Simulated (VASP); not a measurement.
Set up this calculation in VASP 6.6.1, as the native input.

| Item | Value |
| --- | --- |
| Task | single point |
| Functional | PBEsol |
| Potentials or basis | VASP PAW PBE potentials, release 64 (Ba_sv, B, Ir) |
| Cutoff | 520 eV |
| k mesh | 12 × 12 × 12 |
| Occupations | gaussian, width 0.1 eV |
| Spin | no spin polarisation |
| Dipole correction | no |
| Further INCAR settings | ALGO = Fast; EDIFF = 1e-06; NBANDS = 25 |

The structure of BaB2Ir2 lies in POSCAR:

```
BaB2Ir2
1.0
   -1.9449153275      1.9449153275      5.5329984633
    1.9449153275     -1.9449153275      5.5329984633
    1.9449153275      1.9449153275     -5.5329984633
Ba B Ir
1 2 2
Direct
    0.0000000000      0.0000000000      0.0000000000
    0.3226434494      0.3226434494      0.0000000000
    0.6773565506      0.6773565506      0.0000000000
    0.7500000000      0.2500000000      0.5000000000
    0.2500000000      0.7500000000      0.5000000000
```

These files were run (other wordings do the same):

INCAR

```
SYSTEM = BaB2Ir2
PREC = Accurate ; ENCUT = 520
EDIFF = 1E-6 ; ISMEAR = 0
SIGMA = 0.1 ; LREAL = .FALSE.
LASPH = .TRUE. ; NELM = 60
ALGO = Fast ; ISIF = 2
LWAVE = .FALSE. ; LCHARG = .FALSE.
GGA = PS ; NBANDS = 25
```

KPOINTS

```
Automatic mesh
0
G
  12 12 12
  0 0 0
```

Potentials or basis: VASP PAW PBE potentials, release 64 (Ba_sv, B, Ir).

Launch:

```console
$ cat potpaw_PBE.64/Ba_sv/POTCAR potpaw_PBE.64/B/POTCAR potpaw_PBE.64/Ir/POTCAR > POTCAR
$ mpirun -np 1 vasp_std > vasp.out
```

Results of the run:

```yaml
Pressure: 4.5 GPa
Largest_force: 0.078 eV/Å
Band_gap_on_the_k_mesh: zero (bands 17 and 18 overlap by 1.11 eV)
```

Caveat: the cell stands under pressure; the PAW data sets were made with another functional, which shifts forces and pressure a little; spin-orbit coupling is left out, which moves the levels of the heavy elements.

Wall time 9 min on 1 thread of Intel(R) Xeon(R) 6975P-C (Granite Rapids), on a shared host, peak memory 0.58 GiB.
